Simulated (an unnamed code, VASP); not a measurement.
# Si2Ni: VASP beside the unnamed code

Wanted: the spread between two codes on one cell, functional and k mesh. The cell is taken from a series of runs on this material, whose earlier steps may have relaxed, scaled, displaced or heated it; both programs get it as it stands.

Program: the unnamed code. Level of theory: plane waves, with VASP 6.6.1 beside it; PBEsol. Results are calculated unless marked as measured.

**1. Set-up**

Symmetry: Immm, No. 71, orthorhombic system. Conventional cell: a = 3.811 Å, b = 3.963 Å, c = 5.241 Å, α = 90.00°, β = 90.00°, γ = 90.00°. Nearest to Si lie 4 Ni at 2.33 to 2.36 Å and 1 Si at 2.57 Å. Nearest to Ni lie 8 Si at 2.33 to 2.36 Å. Farther neighbours are not listed.

Structure file:

```xyz
3
Lattice="0.0540 2.7486 2.6206 2.7486 0.0540 2.6206 2.8026 2.8026 0.0000" Properties=species:S:1:pos:R:3 pbc="T T T"
Si    1.4013    1.4013    1.2873
Si    4.2039    4.2039    3.9538
Ni    0.0000    0.0000    0.0000
```

**2. VASP: zone-centre phonons, PBEsol**

Second derivatives magnify differences that forces hide, and they need a tight electronic threshold.

Lines of VASP's logs that name or quote its potential files are left out.

File INCAR:

```
SYSTEM = Si2Ni
PREC = Accurate
ENCUT = 600
EDIFF = 1E-08
NELM = 120
ISMEAR = 1
SIGMA = 0.2
LREAL = .FALSE.
ALGO = Normal
GGA = PS
NBANDS = 15
LASPH = .TRUE.
LORBIT = 11
LWAVE = .FALSE.
LCHARG = .FALSE.
ISIF = 2
IBRION = 8
GGA_COMPAT = .FALSE.
KPAR = 2
```

File POSCAR:

```
Si2Ni
1.0
    0.0540277607      2.7485576896      2.6205598814
    2.7485576896      0.0540277607      2.6205598814
    2.8025854503      2.8025854503      0.0000000000
Si Ni
2 1
Direct
    0.2456192073      0.2456192073      0.2543807927
    0.7543807927      0.7543807927      0.7456192073
    0.0000000000      0.0000000000      0.0000000000
```

File KPOINTS:

```
Automatic mesh
0
Gamma
16 16 16
0 0 0
```

The projector-augmented-wave data sets are Si and Ni (PBE family, release 64).

The run is started by

```
> mpirun -np 2 vasp_std
```

Numbers of over 12 decimals in the logs are rounded to 6 here.

The program printed:

```text
[banner, memory and clock lines left out]
running    2 mpi-ranks, on    1 nodes
 distrk:  each k-point on    1 cores,    2 groups
 distr:  one band on    1 cores,    1 groups

 POSCAR found type information on POSCAR SiNi
 POSCAR found :  2 types and       3 ions
|                                                                             |
|               ----> ADVICE to this user running VASP <----                  |
|                                                                             |
|     You enforced a specific xc type in the INCAR file but a different       |
|     [... a line on the potential file left out ...]
|     I HOPE YOU KNOW WHAT YOU ARE DOING!                                     |
|                                                                             |

 LDA part: xc-table for (Slater+PW92), standard interpolation
 POSCAR, INCAR and KPOINTS ok, starting setup
 FFT: planning ... GRIDC
 FFT: planning ... GRID_SOFT
 FFT: planning ... GRID
 WAVECAR not read
 entering main loop
       N       E                     dE             d eps       ncg     rms          rms(c)
DAV:   1     0.706730243635E+02    0.70673E+02   -0.86114E+03 18678   0.138E+03
DAV:   2    -0.171226333384E+02   -0.87796E+02   -0.80954E+02 19890   0.241E+02
DAV:   3    -0.211612543630E+02   -0.40386E+01   -0.39437E+01 24365   0.558E+01
DAV:   4    -0.212315844787E+02   -0.70330E-01   -0.70233E-01 21899   0.682E+00
DAV:   5    -0.212333344644E+02   -0.17500E-02   -0.17498E-02 24883   0.117E+00    0.172E+01
DAV:   6    -0.264415643313E+02   -0.52082E+01   -0.48857E+01 19968   0.168E+02    0.262E+01
DAV:   7    -0.191300029807E+02    0.73116E+01   -0.14585E+01 23244   0.104E+02    0.420E+00
DAV:   8    -0.190054908151E+02    0.12451E+00   -0.20859E+00 26981   0.236E+01    0.267E+00
DAV:   9    -0.189599933165E+02    0.45497E-01   -0.28675E-01 23378   0.970E+00    0.706E-01
DAV:  10    -0.189569881301E+02    0.30052E-02   -0.10672E-02 26215   0.214E+00    0.313E-01
DAV:  11    -0.189567565119E+02    0.23162E-03   -0.12154E-03 29312   0.397E-01    0.573E-02
DAV:  12    -0.189567753998E+02   -0.18888E-04   -0.51688E-05 23049   0.857E-02    0.271E-02
DAV:  13    -0.189567695289E+02    0.58709E-05   -0.15467E-05 25061   0.991E-02    0.498E-03
DAV:  14    -0.189567695366E+02   -0.76957E-08   -0.15116E-06 21437   0.896E-03    0.216E-03
DAV:  15    -0.189567695498E+02   -0.13142E-07   -0.19872E-07 26937   0.938E-03    0.401E-04
DAV:  16    -0.189567695608E+02   -0.11039E-07   -0.21288E-08 16064   0.273E-03    0.361E-04
DAV:  17    -0.189567695704E+02   -0.96525E-08   -0.46725E-09 12171   0.131E-03
   1 F= -.18956770E+02 E0= -.18956505E+02  d E =-.792350E-03
 Linear response reoptimize wavefunctions to high precision
DAV:   1    -0.189567695784E+02   -0.79958E-08   -0.18008E-09 14452   0.376E-04
DAV:   2    -0.189567695784E+02    0.61391E-11   -0.16226E-10 11275   0.136E-04
 Linear response DOF=           4
 Linear response progress:
  Degree of freedom:   1/  4
       N       E                     dE             d eps       ncg     rms          rms(c)
RMM:   1    -0.201209147733E-01   -0.20121E-01    0.26556E-02155422   0.120E+00
RMM:   2    -0.174935440801E-01    0.26274E-02   -0.12185E-03 91430   0.528E-01    0.883E-02
RMM:   3    -0.176461468531E-01   -0.15260E-03   -0.43649E-04103702   0.149E-01    0.487E-02
RMM:   4    -0.177863627879E-01   -0.14022E-03   -0.56066E-05 97686   0.564E-02    0.782E-03
RMM:   5    -0.177758267539E-01    0.10536E-04   -0.37574E-06107330   0.148E-02    0.471E-03
RMM:   6    -0.177611474348E-01    0.14679E-04   -0.61904E-07108716   0.547E-03    0.661E-04
RMM:   7    -0.177657031292E-01   -0.45557E-05   -0.27906E-08105671   0.191E-03    0.488E-04
RMM:   8    -0.177652324570E-01    0.47067E-06   -0.42831E-08102876   0.812E-04    0.327E-04
RMM:   9    -0.177641449511E-01    0.10875E-05    0.57136E-09104139   0.411E-04    0.532E-05
RMM:  10    -0.177642531300E-01   -0.10818E-06    0.10318E-09110780   0.118E-04    0.144E-05
RMM:  11    -0.177641901148E-01    0.63015E-07   -0.32032E-10111692   0.405E-05    0.562E-06
RMM:  12    -0.177641918882E-01   -0.17733E-08   -0.10867E-10112476   0.161E-05    0.232E-06
 first order change of Fermi-energy  -0.76211E-05
 force on displaced ion       1 direction 1 :  -7.188   0.943  -0.000
 Linear response progress:
  Degree of freedom:   2/  4
       N       E                     dE             d eps       ncg     rms          rms(c)
RMM:   1    -0.199231964607E-01   -0.19923E-01    0.37344E-02 46786   0.120E+00
RMM:   2    -0.177370108187E-01    0.21862E-02   -0.10769E-03 27626   0.511E-01    0.974E-02
RMM:   3    -0.178984467550E-01   -0.16144E-03   -0.41564E-04 31019   0.145E-01    0.531E-02
RMM:   4    -0.180502196765E-01   -0.15177E-03   -0.74535E-05 26173   0.964E-02    0.354E-02
RMM:   5    -0.180512484887E-01   -0.10288E-05   -0.23187E-05 26272   0.642E-02    0.727E-03
RMM:   6    -0.180404811478E-01    0.10767E-04   -0.36284E-06 32442   0.133E-02    0.340E-03
RMM:   7    -0.180308726240E-01    0.96085E-05   -0.47967E-07 32410   0.497E-03    0.713E-04
RMM:   8    -0.180356806093E-01   -0.48080E-05   -0.67518E-08 31141   0.179E-03    0.352E-04
RMM:   9    -0.180352230157E-01    0.45759E-06   -0.31667E-09 33076   0.646E-04    0.769E-05
RMM:  10    -0.180350505435E-01    0.17247E-06   -0.72549E-10 34092   0.177E-04    0.247E-05
RMM:  11    -0.180351258685E-01   -0.75325E-07   -0.42567E-10 33108   0.611E-05    0.814E-06
RMM:  12    -0.180351217063E-01    0.41621E-08   -0.26869E-10 34464   0.218E-05    0.288E-06
 first order change of Fermi-energy   0.60959E-01
 force on displaced ion       1 direction 3 :  -0.000  -0.000  -9.191
 Linear response progress:
  Degree of freedom:   3/  4
       N       E                     dE             d eps       ncg     rms          rms(c)
RMM:   1    -0.192358032421E+00   -0.19236E+00   -0.11314E-01 51895   0.255E+00
RMM:   2    -0.188067310232E+00    0.42907E-02   -0.24808E-03 46854   0.620E-01    0.202E-01
RMM:   3    -0.187900373363E+00    0.16694E-03   -0.32884E-04 52292   0.137E-01    0.119E-01
RMM:   4    -0.188487066939E+00   -0.58669E-03   -0.36846E-04 55170   0.134E-01    0.772E-03
RMM:   5    -0.188447377127E+00    0.39690E-04   -0.63571E-06 56779   0.250E-02    0.444E-03
RMM:   6    -0.188438144300E+00    0.92328E-05   -0.61851E-07 52516   0.827E-03    0.326E-03
RMM:   7    -0.188431664626E+00    0.64797E-05   -0.18871E-07 49052   0.588E-03    0.630E-04
RMM:   8    -0.188425218179E+00    0.64464E-05   -0.52038E-08 58616   0.164E-03    0.293E-04
RMM:   9    -0.188422343350E+00    0.28748E-05   -0.48530E-09 55508   0.557E-04    0.100E-04
RMM:  10    -0.188422283905E+00    0.59445E-07   -0.67481E-10 55782   0.207E-04    0.239E-05
RMM:  11    -0.188422126435E+00    0.15747E-06   -0.56995E-10 60041   0.837E-05    0.116E-05
RMM:  12    -0.188422084001E+00    0.42434E-07   -0.60522E-10 60034   0.328E-05    0.520E-06
RMM:  13    -0.188422039486E+00    0.44515E-07   -0.58790E-10 60838   0.183E-05    0.745E-07
RMM:  14    -0.188422044401E+00   -0.49146E-08    0.22549E-10 57904   0.114E-05    0.455E-07
 first order change of Fermi-energy  -0.14264E-03
 force on displaced ion       3 direction 1 :  -9.823   1.301  -0.000
 Linear response progress:
  Degree of freedom:   4/  4
       N       E                     dE             d eps       ncg     rms          rms(c)
RMM:   1    -0.191289131355E+00   -0.19129E+00   -0.10952E-01 29444   0.253E+00
RMM:   2    -0.187705924601E+00    0.35832E-02   -0.23645E-03 26472   0.606E-01    0.200E-01
RMM:   3    -0.187554348277E+00    0.15158E-03   -0.31387E-04 29353   0.134E-01    0.118E-01
RMM:   4    -0.188172383626E+00   -0.61804E-03   -0.35957E-04 30901   0.133E-01    0.753E-03
RMM:   5    -0.188132195994E+00    0.40188E-04   -0.64667E-06 31859   0.255E-02    0.564E-03
RMM:   6    -0.188125856813E+00    0.63392E-05   -0.72187E-07 28010   0.976E-03    0.366E-03
RMM:   7    -0.188109219528E+00    0.16637E-04   -0.27266E-07 32336   0.471E-03    0.680E-04
RMM:   8    -0.188103042212E+00    0.61773E-05   -0.11940E-08 32931   0.999E-04    0.243E-04
RMM:   9    -0.188100894314E+00    0.21479E-05   -0.80093E-10 31564   0.260E-04    0.589E-05
RMM:  10    -0.188100218684E+00    0.67563E-06   -0.61852E-10 33761   0.923E-05    0.104E-05
RMM:  11    -0.188100172216E+00    0.46468E-07   -0.67989E-10 33540   0.357E-05    0.476E-06
RMM:  12    -0.188100150135E+00    0.22081E-07   -0.43387E-10 33850   0.175E-05    0.123E-06
RMM:  13    -0.188100146489E+00    0.36451E-08   -0.22670E-10 33497   0.110E-05    0.459E-07
 first order change of Fermi-energy  -0.56549E-03
 force on displaced ion       3 direction 3 :  -0.000  -0.000  -9.488
 Linear response finished
```

OUTCAR, selected parts (step 2):

```text
ion  position               nearest neighbor table
   1  0.246  0.246  0.254-   3 2.33   3 2.33   3 2.36   3 2.36   2 2.57   2 2.67   2 2.75   2 2.75
                             2 2.75   2 2.75
   2  0.754  0.754  0.746-   3 2.33   3 2.33   3 2.36   3 2.36   1 2.57   1 2.67   1 2.75   1 2.75
                             1 2.75   1 2.75
   3  0.000  0.000  0.000-   2 2.33   2 2.33   1 2.33   1 2.33   2 2.36   1 2.36   2 2.36   1 2.36

  LATTYP: Found a body centered orthorhombic cell.
 ALAT       =     3.8106407697
 B/A-ratio  =     1.0401018078
 C/A-ratio  =     1.3753906704

 Subroutine GETGRP returns: Found  8 space group operations
 (whereof  8 operations were pure point group operations)

The static configuration has the point symmetry D_2h.

 Found    621 irreducible k-points:

   k-points           NKPTS =    621   k-points in BZ     NKDIM =    621   number of bands    NBANDS=     15

   dimension x,y,z NGX =    30 NGY =   30 NGZ =   32
   dimension x,y,z NGXF=    60 NGYF=   60 NGZF=   64

   ENCUT  =  600.0 eV  44.10 Ry    6.64 a.u.   7.59  7.59  7.92*2*pi/ulx,y,z

   NELECT =      18.0000    total number of electrons

 k-points in reciprocal lattice and weights: Automatic mesh
   0.00000000  0.00000000  0.00000000       0.000
   0.06250000  0.00000000  0.00000000       0.001
   0.12500000  0.00000000  0.00000000       0.001
   0.18750000 -0.00000000  0.00000000       0.001
   0.25000000  0.00000000  0.00000000       0.001
   0.31250000  0.00000000  0.00000000       0.001
   0.37500000 -0.00000000  0.00000000       0.001
   0.43750000 -0.00000000  0.00000000       0.001
   0.50000000  0.00000000  0.00000000       0.000
[...]
0.25000000  0.25000000  0.50000000       0.000
  -0.25000000  0.25000000  0.50000000       0.000

 average (electrostatic) potential at core
       1 -79.6779       2 -79.6779       3 -82.1531

  Total       -0.5804386     -0.5804386      0.0309476     -0.6151845      0.0000000      0.0000000
  in kB      -23.4963764    -23.4963764      1.2527710    -24.9029048      0.0000000      0.0000000
  external PRESSURE =     -15.2466606 kB  Pullay stress =       0.0000000 kB

  energy-cutoff  :      600.00
  volume of cell :       39.58
      direct lattice vectors                 reciprocal lattice vectors
     0.054027761  2.748557690  2.620559881    -0.185561123  0.185561123  0.190798922
     2.748557690  0.054027761  2.620559881     0.185561123 -0.185561123  0.190798922
     2.802585450  2.802585450  0.000000000     0.178406692  0.178406692 -0.190798922

 POSITION                                       TOTAL-FORCE (eV/Angst)
 -----------------------------------------------------------------------------------
      1.40129      1.40129      1.28732        -0.000000     -0.000000     -0.003902
      4.20388      4.20388      3.95380        -0.000000     -0.000000      0.003902
      0.00000      0.00000      0.00000         0.000000      0.000000      0.000000
 -----------------------------------------------------------------------------------
    total drift:                                0.000000      0.000000     -0.000000

 Eigenvectors and eigenvalues of the dynamical matrix
 ----------------------------------------------------

   1 f  =   10.891248 THz    68.431732 2PiTHz  363.292942 cm-1    45.042564 meV
             X         Y         Z           dx          dy          dz
      1.401293  1.401293  1.287320     0.000000   -0.000000   -0.707107
      4.203878  4.203878  3.953800     0.000000    0.000000    0.707107
      0.000000  0.000000  0.000000    -0.000000    0.000000   -0.000000

   2 f  =    9.732273 THz    61.149675 2PiTHz  324.633687 cm-1    40.249429 meV
             X         Y         Z           dx          dy          dz
      1.401293  1.401293  1.287320     0.357400   -0.357400   -0.000000
      4.203878  4.203878  3.953800     0.357400   -0.357400   -0.000000
      0.000000  0.000000  0.000000    -0.494500    0.494500    0.000000

   3 f  =    9.650193 THz    60.633954 2PiTHz  321.895806 cm-1    39.909976 meV
             X         Y         Z           dx          dy          dz
      1.401293  1.401293  1.287320     0.500000   -0.500000    0.000000
      4.203878  4.203878  3.953800    -0.500000    0.500000   -0.000000
      0.000000  0.000000  0.000000    -0.000000    0.000000    0.000000

   4 f  =    8.991491 THz    56.495205 2PiTHz  299.923862 cm-1    37.185803 meV
             X         Y         Z           dx          dy          dz
      1.401293  1.401293  1.287320     0.000000    0.000000    0.505624
      4.203878  4.203878  3.953800     0.000000    0.000000    0.505624
      0.000000  0.000000  0.000000    -0.000000   -0.000000   -0.699062

   5 f  =    8.523516 THz    53.554833 2PiTHz  284.313906 cm-1    35.250416 meV
             X         Y         Z           dx          dy          dz
      1.401293  1.401293  1.287320     0.357613    0.357613   -0.000000
      4.203878  4.203878  3.953800     0.357613    0.357613   -0.000000
      0.000000  0.000000  0.000000    -0.494193   -0.494193    0.000000

   6 f  =    8.456993 THz    53.136853 2PiTHz  282.094917 cm-1    34.975296 meV
             X         Y         Z           dx          dy          dz
      1.401293  1.401293  1.287320    -0.500000   -0.500000    0.000000
      4.203878  4.203878  3.953800     0.500000    0.500000   -0.000000
      0.000000  0.000000  0.000000    -0.000000   -0.000000    0.000000

   7 f/i=    0.000305 THz     0.001918 2PiTHz    0.010180 cm-1     0.001262 meV
             X         Y         Z           dx          dy          dz
      1.401293  1.401293  1.287320    -0.349665    0.349665   -0.000000
      4.203878  4.203878  3.953800    -0.349665    0.349665   -0.000000
      0.000000  0.000000  0.000000    -0.505440    0.505440   -0.000000

   8 f/i=    0.003078 THz     0.019341 2PiTHz    0.102680 cm-1     0.012731 meV
             X         Y         Z           dx          dy          dz
      1.401293  1.401293  1.287320    -0.000000    0.000000    0.494312
      4.203878  4.203878  3.953800    -0.000000    0.000000    0.494312
      0.000000  0.000000  0.000000    -0.000000    0.000000    0.715061

   9 f/i=    0.004924 THz     0.030936 2PiTHz    0.164232 cm-1     0.020362 meV
             X         Y         Z           dx          dy          dz
      1.401293  1.401293  1.287320    -0.349447   -0.349447   -0.000000
      4.203878  4.203878  3.953800    -0.349447   -0.349447   -0.000000
      0.000000  0.000000  0.000000    -0.505741   -0.505741   -0.000000

 ELASTIC MODULI CONTR FROM IONIC RELAXATION (kBar)
 Direction    XX          YY          ZZ          XY          YZ          ZX
 --------------------------------------------------------------------------------
 XX          -1.3737     -1.3737      1.7256     23.3858      0.0000     -0.0000
 YY          -1.3737     -1.3737      1.7256     23.3858     -0.0000     -0.0000
 ZZ           1.7256      1.7256     -2.1678    -29.3775     -0.0000      0.0000
 XY          23.3858     23.3858    -29.3775   -398.1216     -0.0000      0.0000
 YZ           0.0000     -0.0000     -0.0000     -0.0000   -364.3742     26.9158
 ZX          -0.0000     -0.0000      0.0000      0.0000     26.9158   -360.6424
 --------------------------------------------------------------------------------
```

This run has no spin polarisation, so a moment on Ni, if there is one, isn't seen. Energies printed during the response cycles are not total energies of the cell.

[end of part 1 of 2]

[Lines on the potential files, build, host, timing and source positions are cut from VASP's logs without a mark.]

[Logs are printed without paths, hosts, clocks, repeated set-up lines and the standing remarks that a program may print on its own settings, such as how far it seeks lower states.]

[Hosts, paths, dates, database ids (printed as entryN), source tags and the programs' standing remarks are cut or masked in the printed files.]

[VASP runs that did not converge can be left out without a line of their own.]
